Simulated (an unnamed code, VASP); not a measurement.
**Cr2CdSe4: VASP beside the unnamed code**

One calculation is typed for both programs; each brings its own data sets and cutoff. How far apart do they land?

Method: plane waves, with VASP 6.6.1 beside it; single point at PBE, DFT+U, in the unnamed code.

In doubt: warnings of the run leave room for a lower electronic state, so energies may not be the lowest and differences between runs may mislead.

### 1. Set-up

Symmetry: Fd-3m, No. 227, cubic system. Conventional cell: a = 10.740 Å, b = 10.740 Å, c = 10.740 Å, α = 90.00°, β = 90.00°, γ = 90.00°. Cr has 6 Se at 2.54 Å nearest. Nearest to Cd lie 4 Se at 2.59 Å. Se has 3 Cr at 2.54 Å and 1 Cd at 2.59 Å nearest. Farther neighbours and most contacts between anions are not listed.

Structure file:

```
Cr Cd Se
1.0
     0.00000    5.37000    5.37000
     5.37000    0.00000    5.37000
     5.37000    5.37000    0.00000
Cr Cd Se
4 2 8
Direct
  0.62500 0.62500 0.62500
  0.12500 0.62500 0.62500
  0.62500 0.62500 0.12500
  0.62500 0.12500 0.62500
  0.00000 0.00000 0.00000
  0.25000 0.25000 0.25000
  0.38940 0.38940 0.38940
  0.41820 0.86060 0.86060
  0.38940 0.38940 0.83180
  0.86060 0.41820 0.86060
  0.83180 0.38940 0.38940
  0.86060 0.86060 0.86060
  0.38940 0.83180 0.38940
  0.86060 0.86060 0.41820
```

### 2. VASP: single point, PBE, DFT+U

A single point gives forces, pressure and levels at one fixed geometry, so differences don't come from the geometry; what else differs is listed under the comparison.

Lines of VASP's logs that name or quote its potential files are left out.

File INCAR:

```
SYSTEM = Cr2CdSe4
PREC = Normal
ENCUT = 350
EDIFF = 1E-06
NELM = 150
ISMEAR = -1
SIGMA = 0.1
LREAL = .FALSE.
ALGO = Normal
GGA = PE
NBANDS = 77
ISPIN = 2
MAGMOM = 3 3 3 -3 0 0 0 0 0 0 0 0 0 0
LDAU = .TRUE.
LDAUTYPE = 2
LDAUL = 2 -1 -1
LDAUU = 3.5 0 0
LDAUJ = 0 0 0
LDAUPRINT = 1
LASPH = .TRUE.
LMAXMIX = 4
LORBIT = 11
LWAVE = .FALSE.
LCHARG = .FALSE.
KPAR = 4
AMIX = 0.2
BMIX = 1E-04
AMIX_MAG = 0.8
BMIX_MAG = 1E-04
```

File POSCAR:

```
Cr2CdSe4
1.0
    0.0000000000      5.3700000000      5.3700000000
    5.3700000000      0.0000000000      5.3700000000
    5.3700000000      5.3700000000      0.0000000000
Cr Cd Se
4 2 8
Direct
    0.6250000000      0.6250000000      0.6250000000
    0.1250000000      0.6250000000      0.6250000000
    0.6250000000      0.6250000000      0.1250000000
    0.6250000000      0.1250000000      0.6250000000
    0.0000000000      0.0000000000      0.0000000000
    0.2500000000      0.2500000000      0.2500000000
    0.3894000000      0.3894000000      0.3894000000
    0.4182000000      0.8606000000      0.8606000000
    0.3894000000      0.3894000000      0.8318000000
    0.8606000000      0.4182000000      0.8606000000
    0.8318000000      0.3894000000      0.3894000000
    0.8606000000      0.8606000000      0.8606000000
    0.3894000000      0.8318000000      0.3894000000
    0.8606000000      0.8606000000      0.4182000000
```

File KPOINTS:

```
Automatic mesh
0
Gamma
6 6 6
0 0 0
```

PAW data sets: Cr_pv, Cd and Se (PBE family, release 64).

Started as:

```
$ mpirun -np 4 vasp_std
```

Numbers of over 12 decimals in the logs are rounded to 6 here.

The log of the run:

```text
[banner, memory and clock lines left out]
running    4 mpi-ranks, on    1 nodes
 distrk:  each k-point on    1 cores,    4 groups
 distr:  one band on    1 cores,    1 groups

 POSCAR found type information on POSCAR CrCdSe
 POSCAR found :  3 types and      14 ions
 LDA part: xc-table for (Slater+PW92), standard interpolation
 POSCAR, INCAR and KPOINTS ok, starting setup
 FFT: planning ... GRIDC
 FFT: planning ... GRID_SOFT
 FFT: planning ... GRID
 WAVECAR not read
 entering main loop
       N       E                     dE             d eps       ncg     rms          rms(c)
DAV:   1     0.953996838590E+03    0.95400E+03   -0.49569E+04 11480   0.111E+03
DAV:   2     0.240759956718E+02   -0.92992E+03   -0.88606E+03 10640   0.340E+02
DAV:   3    -0.654694025088E+02   -0.89545E+02   -0.86984E+02 12142   0.103E+02
DAV:   4    -0.682691011753E+02   -0.27997E+01   -0.27863E+01 11704   0.167E+01
DAV:   5    -0.683244234238E+02   -0.55322E-01   -0.55281E-01 12906   0.248E+00    0.255E+01
DAV:   6    -0.663371537723E+02    0.19873E+01   -0.30215E+01 12180   0.270E+01    0.154E+01
DAV:   7    -0.666743901515E+02   -0.33724E+00   -0.39423E+00 11374   0.921E+00    0.125E+01
DAV:   8    -0.667425031179E+02   -0.68113E-01   -0.12639E+00 11785   0.577E+00    0.842E+00
DAV:   9    -0.668490441062E+02   -0.10654E+00   -0.38913E-01 11373   0.358E+00    0.311E+00
DAV:  10    -0.668622625426E+02   -0.13218E-01   -0.37397E-02 11512   0.129E+00    0.120E+00
DAV:  11    -0.668693638699E+02   -0.71013E-02   -0.15182E-02 11604   0.925E-01    0.494E-01
DAV:  12    -0.668699153077E+02   -0.55144E-03   -0.44779E-03 11678   0.285E-01    0.288E-01
DAV:  13    -0.668702191146E+02   -0.30381E-03   -0.21608E-03 11438   0.166E-01    0.140E-01
DAV:  14    -0.668704339649E+02   -0.21485E-03   -0.33148E-04 11739   0.116E-01    0.897E-02
DAV:  15    -0.668705263780E+02   -0.92413E-04   -0.10516E-04 12256   0.513E-02    0.419E-02
DAV:  16    -0.668705427892E+02   -0.16411E-04   -0.19085E-05 13795   0.187E-02    0.177E-02
DAV:  17    -0.668705453864E+02   -0.25972E-05   -0.62476E-06 11344   0.107E-02    0.951E-03
DAV:  18    -0.668705454464E+02   -0.59934E-07   -0.12024E-06  7864   0.553E-03
   1 F= -.66870545E+02 E0= -.66867312E+02  d E =-.646729E-02  mag=     6.0014
```

From OUTCAR (step 2):

```text
ion  position               nearest neighbor table
   1  0.625  0.625  0.625-   8 2.54   9 2.54  10 2.54  11 2.54  13 2.54  14 2.54
   2  0.125  0.625  0.625-   7 2.54  12 2.54  10 2.54   9 2.54  13 2.54  14 2.54
   3  0.625  0.625  0.125-   7 2.54  12 2.54  10 2.54  11 2.54   8 2.54  13 2.54
   4  0.625  0.125  0.625-   7 2.54  12 2.54   9 2.54  11 2.54   8 2.54  14 2.54
   5  0.000  0.000  0.000-   8 2.59  10 2.59  14 2.59  12 2.59
   6  0.250  0.250  0.250-   9 2.59  11 2.59  13 2.59   7 2.59
   7  0.389  0.389  0.389-   2 2.54   3 2.54   4 2.54   6 2.59
   8  0.418  0.861  0.861-   1 2.54   3 2.54   4 2.54   5 2.59
   9  0.389  0.389  0.832-   1 2.54   2 2.54   4 2.54   6 2.59
  10  0.861  0.418  0.861-   1 2.54   2 2.54   3 2.54   5 2.59
  11  0.832  0.389  0.389-   1 2.54   3 2.54   4 2.54   6 2.59
  12  0.861  0.861  0.861-   2 2.54   3 2.54   4 2.54   5 2.59
  13  0.389  0.832  0.389-   1 2.54   2 2.54   3 2.54   6 2.59
  14  0.861  0.861  0.418-   1 2.54   2 2.54   4 2.54   5 2.59

  LATTYP: Found a face centered cubic cell.
 ALAT       =    10.7400000000

 Subroutine GETGRP returns: Found 48 space group operations
 (whereof 24 operations were pure point group operations)

The static configuration has the point symmetry T_d .
 The point group associated with its full space group is O_h .

 Found     32 irreducible k-points:

   k-points           NKPTS =     32   k-points in BZ     NKDIM =     32   number of bands    NBANDS=     77

   dimension x,y,z NGX =    36 NGY =   36 NGZ =   36
   dimension x,y,z NGXF=    72 NGYF=   72 NGZF=   72

   ENCUT  =  350.0 eV  25.72 Ry    5.07 a.u.  11.58 11.58 11.58*2*pi/ulx,y,z

   NELECT =     120.0000    total number of electrons

 k-points in reciprocal lattice and weights: Automatic mesh
   0.00000000  0.00000000  0.00000000       0.005
   0.16666667  0.00000000  0.00000000       0.028
   0.00000000  0.16666667  0.00000000       0.009
   0.33333333  0.00000000  0.00000000       0.028
   0.00000000  0.33333333  0.00000000       0.009
   0.50000000  0.00000000  0.00000000       0.014
   0.00000000  0.50000000  0.00000000       0.005
   0.16666667  0.16666667  0.00000000       0.028
   0.33333333  0.16666667  0.00000000       0.028
[...]
0.33333333  0.16666667 -0.33333333       0.028
  -0.33333333  0.50000000  0.16666667       0.056

atom =   1  type =  1  l = 2

 onsite density matrix

spin component  1

  0.9103 -0.0031 -0.0015 -0.0029 -0.0013
 -0.0031  0.9103 -0.0004 -0.0029 -0.0019
 -0.0015 -0.0004  0.4326  0.0001 -0.0089
 -0.0029 -0.0029  0.0001  0.9142  0.0002
 -0.0013 -0.0019 -0.0089  0.0002  0.4223

spin component  2

  0.0264  0.0007 -0.0032  0.0009 -0.0003
  0.0007  0.0264  0.0013  0.0009 -0.0030
 -0.0032  0.0013  0.1848  0.0019  0.0040
  0.0009  0.0009  0.0019  0.0232  0.0033
 -0.0003 -0.0030  0.0040  0.0033  0.1895

 occupancies and eigenvectors

  o =  0.0227  v =  0.0000  0.0000  0.0000  0.0000  0.0000  0.2082  0.2082  0.0131 -0.9553  0.0228      0.0000  0.0000  0.0000  0.0000  0.0000  0.0000  0.0000  0.0000  0.0000  0.0000
  o =  0.0256  v =  0.0000  0.0000  0.0000  0.0000  0.0000 -0.7069  0.7069 -0.0206  0.0000  0.0119      0.0000  0.0000  0.0000  0.0000  0.0000  0.0000  0.0000  0.0000  0.0000  0.0000
  o =  0.0275  v =  0.0000  0.0000  0.0000  0.0000  0.0000  0.6757  0.6757  0.0045  0.2947  0.0077      0.0000  0.0000  0.0000  0.0000  0.0000  0.0000  0.0000  0.0000  0.0000  0.0000
  o =  0.1826  v =  0.0000  0.0000  0.0000  0.0000  0.0000  0.0168 -0.0168 -0.8658  0.0000  0.4999      0.0000  0.0000  0.0000  0.0000  0.0000  0.0000  0.0000  0.0000  0.0000  0.0000
  o =  0.1919  v =  0.0000  0.0000  0.0000  0.0000  0.0000 -0.0115 -0.0115  0.4998  0.0225  0.8657      0.0000  0.0000  0.0000  0.0000  0.0000  0.0000  0.0000  0.0000  0.0000  0.0000
  o =  0.4171  v =  0.0038  0.0038  0.5000 -0.0004  0.8660  0.0000  0.0000  0.0000  0.0000  0.0000      0.0000  0.0000  0.0000  0.0000  0.0000  0.0000  0.0000  0.0000  0.0000  0.0000
[...]
o =  0.9175  v =  0.0000  0.0000  0.0000  0.0000  0.0000 -0.1872 -0.5946  0.0025 -0.7818  0.0108      0.0000  0.0000  0.0000  0.0000  0.0000  0.0000  0.0000  0.0000  0.0000  0.0000

 average (electrostatic) potential at core
       1 -72.6885       2 -72.6885       3 -72.6885       4 -72.7372       5 -37.7459
       6 -37.7459       7 -54.0680       8 -54.0680       9 -54.0680      10 -54.0746
      11 -54.0680      12 -54.0680      13 -54.0746      14 -54.0680

 E-fermi :   4.0800

 spin component 1
 k-point     1 :       0.0000    0.0000    0.0000
  band No.  band energies     occupation
    ...
     59       2.4416      1.00000
     60       2.4416      1.00000
     61       3.7381      0.96830
     62       3.7381      0.96830
     63       3.7414      0.96727
     64       5.2662      0.00001
     65       5.6525      0.00000
     66       5.6526      0.00000
     67       5.7661      0.00000
     68       5.7662      0.00000
    ...

 k-point     2 :       0.1667    0.0000    0.0000
  band No.  band energies     occupation
    ...
     59       2.3076      1.00000
     60       2.4527      1.00000
     61       3.1630      0.99990
     62       3.6883      0.98048
     63       3.7028      0.97752
     64       5.1783      0.00002
     65       5.4454      0.00000
     66       5.5246      0.00000
     67       5.5842      0.00000
     68       5.6622      0.00000
    ...

 k-point     3 :       0.0000    0.1667    0.0000
  band No.  band energies     occupation
    ...
     59       2.4849      1.00000
     60       2.4850      1.00000
     61       3.1974      0.99985
     62       3.6723      0.98332
     63       3.6723      0.98332
     64       4.9647      0.00014
     65       5.5567      0.00000
     66       5.5567      0.00000
     67       5.7432      0.00000
     68       5.7434      0.00000
    ...

 k-point     4 :       0.3333    0.0000    0.0000
  band No.  band energies     occupation
    ...
     59       2.4082      1.00000
     60       2.4124      1.00000
     61       2.6381      1.00000
     62       3.4865      0.99736
     63       3.5284      0.99599
     64       4.9035      0.00027
     65       5.2304      0.00001
     66       5.3764      0.00000
     67       5.4326      0.00000
     68       5.4471      0.00000
    ...

 k-point     5 :       0.0000    0.3333    0.0000
  band No.  band energies     occupation
    ...
     59       2.4065      1.00000
     60       2.6538      1.00000
     61       2.6539      1.00000
     62       3.4742      0.99767
     63       3.4742      0.99767
     64       4.7217      0.00163
     65       5.2069      0.00001
     66       5.2069      0.00001
     67       5.6581      0.00000
     68       5.8810      0.00000
    ...

 k-point     6 :       0.5000    0.0000    0.0000
  band No.  band energies     occupation
    ...
     59       2.4801      1.00000
     60       2.6511      1.00000
     61       2.9242      0.99999
     62       3.2734      0.99969
     63       3.2787      0.99967
     64       4.7819      0.00089
     65       5.2026      0.00001
     66       5.3025      0.00000
     67       5.3113      0.00000
     68       5.3576      0.00000
    ...

  Total        9.1878731      9.1878731      9.1878731      0.2112401      0.2112401     -0.2112401
  in kB       47.5305367     47.5305367     47.5305367      1.0927834      1.0927834     -1.0927834
  external PRESSURE =      47.5305367 kB  Pullay stress =       0.0000000 kB

  energy-cutoff  :      350.00
  volume of cell :      309.71
      direct lattice vectors                 reciprocal lattice vectors
     0.000000000  5.370000000  5.370000000    -0.093109870  0.093109870  0.093109870
     5.370000000  0.000000000  5.370000000     0.093109870 -0.093109870  0.093109870
     5.370000000  5.370000000  0.000000000     0.093109870  0.093109870 -0.093109870

 POSITION                                       TOTAL-FORCE (eV/Angst)
 -----------------------------------------------------------------------------------
      6.71250      6.71250      6.71250        -0.000000      0.000000     -0.000000
      6.71250      4.02750      4.02750        -0.000000      0.000000     -0.000000
      4.02750      4.02750      6.71250        -0.000000      0.000000     -0.000000
      4.02750      6.71250      4.02750        -0.000000      0.000000     -0.000000
      0.00000      0.00000      0.00000        -0.011509      0.011509     -0.011509
      2.68500      2.68500      2.68500         0.011509     -0.011509      0.011509
      4.18216      4.18216      4.18216        -0.132169     -0.136573     -0.132169
      9.24284      6.86716      6.86716         0.132169     -0.132169     -0.136573
      6.55784      6.55784      4.18216         0.136573      0.132169     -0.132169
      6.86716      9.24284      6.86716        -0.090739      0.090739     -0.090739
      4.18216      6.55784      6.55784        -0.132169      0.132169      0.136573
      9.24284      9.24284      9.24284         0.132169      0.136573      0.132169
      6.55784      4.18216      6.55784         0.090739     -0.090739      0.090739
      6.86716      6.86716      9.24284        -0.136573     -0.132169      0.132169
 -----------------------------------------------------------------------------------
    total drift:                               -0.000000      0.000000      0.000000

  FREE ENERGIE OF THE ION-ELECTRON SYSTEM (eV)
  ---------------------------------------------------
  free  energy   TOTEN  =       -66.8705454464 eV

  energy  without entropy=      -66.8640781606  energy(sigma->0) =      -66.86731180

 total charge
# of ion       s       p       d       tot
------------------------------------------
    1        0.277   6.258   4.017  10.552
    2        0.277   6.258   4.017  10.552
    3        0.277   6.258   4.017  10.552
    4        0.277   6.258   4.012  10.547
    5        0.458   0.338   9.532  10.328
    6        0.458   0.338   9.532  10.328
    7        1.445   2.434   0.032   3.910
    8        1.445   2.434   0.032   3.910
    9        1.445   2.434   0.032   3.910
   10        1.445   2.433   0.032   3.909
   11        1.445   2.434   0.032   3.910
   12        1.445   2.434   0.032   3.910
   13        1.445   2.433   0.032   3.909
   14        1.445   2.434   0.032   3.910
--------------------------------------------------
tot         13.581  45.177  35.381  94.138

 magnetization (x)
# of ion       s       p       d       tot
------------------------------------------
    1        0.038   0.037   3.131   3.206
    2        0.038   0.037   3.131   3.206
    3        0.038   0.037   3.131   3.206
    4       -0.022  -0.026  -3.084  -3.133
    5        0.002   0.002  -0.005  -0.001
    6        0.002   0.002  -0.005  -0.001
    7       -0.003  -0.054   0.003  -0.054
    8       -0.003  -0.054   0.003  -0.054
    9       -0.003  -0.054   0.003  -0.054
   10       -0.009  -0.145   0.008  -0.146
   11       -0.003  -0.054   0.003  -0.054
   12       -0.003  -0.054   0.003  -0.054
   13       -0.009  -0.145   0.008  -0.146
   14       -0.003  -0.054   0.003  -0.054
--------------------------------------------------
tot          0.061  -0.523   6.333   5.870

[... 6 further parts left out ...]
```

The magnetic state follows from one typed start and may not be the lowest.

[end of part 1 of 2]

[Lines on the potential files, build, host, timing and source positions are cut from VASP's logs without a mark.]

[Logs are printed without paths, hosts, clocks, repeated set-up lines and the standing remarks that a program may print on its own settings, such as how far it seeks lower states.]

[Hosts, paths, dates, database ids (printed as entryN), source tags and the programs' standing remarks are cut or masked in the printed files.]
